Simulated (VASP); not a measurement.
## BeNi: single point with PBEsol

The system is BeNi.

```xyz
2
Lattice="2.5870 0.0000 0.0000 0.0000 2.5870 0.0000 0.0000 0.0000 2.5870" Properties=species:S:1:pos:R:3 pbc="T T T"
Be    0.0000    0.0000    0.0000
Ni    1.2935    1.2935    1.2935
```

The cell comes from a database or a generator and needn't be the stable form of this composition.

```yaml
Program: VASP 6.6.1
Task: single point
Functional: PBEsol
Potentials_or_basis: VASP PAW PBE potentials, release 64 (Be, Ni)
Cutoff: 520 eV
k_mesh: 14 × 14 × 14
Occupations: fermi-dirac, width 0.03 eV
Spin: no spin polarisation
```

```yaml
Pressure: -0.6 GPa
Band_gap_on_the_k_mesh: none (metal or under the smearing width)
```

Levels at points of the mesh, in eV from the Fermi level:
```tsv
k point	band 2	band 3	band 4	band 5	band 6	band 7	band 8	band 9	band 10	band 11
(0.00, 0.00, 0.00)	-3.65	-3.65	-1.33	-1.33	-1.33	7.01	7.01	7.01	14.36	14.36
(0.50, 0.00, 0.00)	-4.94	-3.22	-2.37	-2.37	-1.24	0.01	11.76	11.76	15.10	16.87
(0.50, 0.50, 0.00)	-3.33	-2.12	-2.12	-1.98	-1.98	-0.74	4.99	6.03	12.09	19.43
(0.50, 0.50, 0.50)	-4.69	-4.69	-0.70	-0.70	5.73	5.73	5.73	6.17	6.17	6.17
```

Wall time 12 s on 1 thread of Intel(R) Xeon(R) Platinum 8375C CPU @ 2.90GHz (Ice Lake), on a shared host, peak memory 0.14 GiB.

Caveat: the PAW data sets were made with another functional, which shifts forces and pressure a little. Spin polarisation is off, so any magnetic state and its effect on volume and gap are missing.
